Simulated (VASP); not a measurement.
# TiCo: relaxation of the cell

TiCo, Pm-3m (no. 221), 2 atoms in the cell. R2SCAN; PAW potentials Co, Ti_sv (PBE set).

## Input

INCAR.step1:
```
SYSTEM = TiCo
PREC = Accurate
ENCUT = 500
EDIFF = 1E-8
ISMEAR = 1
SIGMA = 0.2
LREAL = .FALSE.
LASPH = .TRUE.
ALGO = Normal
NELM = 120
LWAVE = .FALSE.
LCHARG = .FALSE.
METAGGA = R2SCAN
LMIXTAU = .TRUE.
ISPIN = 2
MAGMOM = 2 1
LORBIT = 11
LMAXMIX = 4
IBRION = 2
ISIF = 3
NSW = 60
EDIFFG = -0.005
KPAR = 2
```

INCAR.step2, as INCAR.step1 but for:
```
- IBRION = 2
- EDIFFG = -0.005
+ IBRION = 1
+ EDIFFG = -0.001
```

KPOINTS:
```
k-points
0
Gamma
  14 14 14
```

POSCAR.step1:
```
TiCo
1.0
    2.9861109900      0.0000000000      0.0000000000
    0.0000000000      2.9861109900      0.0000000000
    0.0000000000      0.0000000000      2.9861109900
Co Ti
1 1
Direct
    0.5000000000      0.5000000000      0.5000000000
    0.0000000000      0.0000000000      0.0000000000
```

Commands (each step's output is kept before the next begins):
```
cat potpaw_PBE.64/Co/POTCAR potpaw_PBE.64/Ti_sv/POTCAR > POTCAR
cp INCAR.step1 INCAR
cp POSCAR.step1 POSCAR
mpirun -np 2 vasp_std > vasp.out
cp CONTCAR POSCAR
cp INCAR.step2 INCAR
mpirun -np 2 vasp_std > vasp.out
```

## Result

- Volume (A^3): 26.733
- Pressure left (GPa): 0.00
- Ionic steps: 6
- SCF steps in all: 92

Ionic steps (each pass sets up its plane waves anew for its first cell):

| Pass | Step | Energy (eV) | Volume (A^3/atom) | Pressure (GPa) | SCF steps |
|---|---|---|---|---|---|
| 1 | 1 | -27.02386 | 13.3134 | 0.64 | 23 |
| 1 | 2 | -27.02387 | 13.4167 | -0.60 | 15 |
| 1 | 3 | -27.02407 | 13.3648 | 0.02 | 13 |
| 2 | 4 | -27.02415 | 13.3648 | 0.02 | 23 |
| 2 | 5 | -27.02415 | 13.3679 | -0.01 | 9 |
| 2 | 6 | -27.02415 | 13.3667 | -0.00 | 9 |

The volume after each pass is 13.3648, 13.3667 A^3/atom.

Limits: The moments start parallel; another order may lie lower.

VASP 6.6.1 took 725 s on 2 cores (AMD EPYC 9R45 (Zen 5)), a shared host.
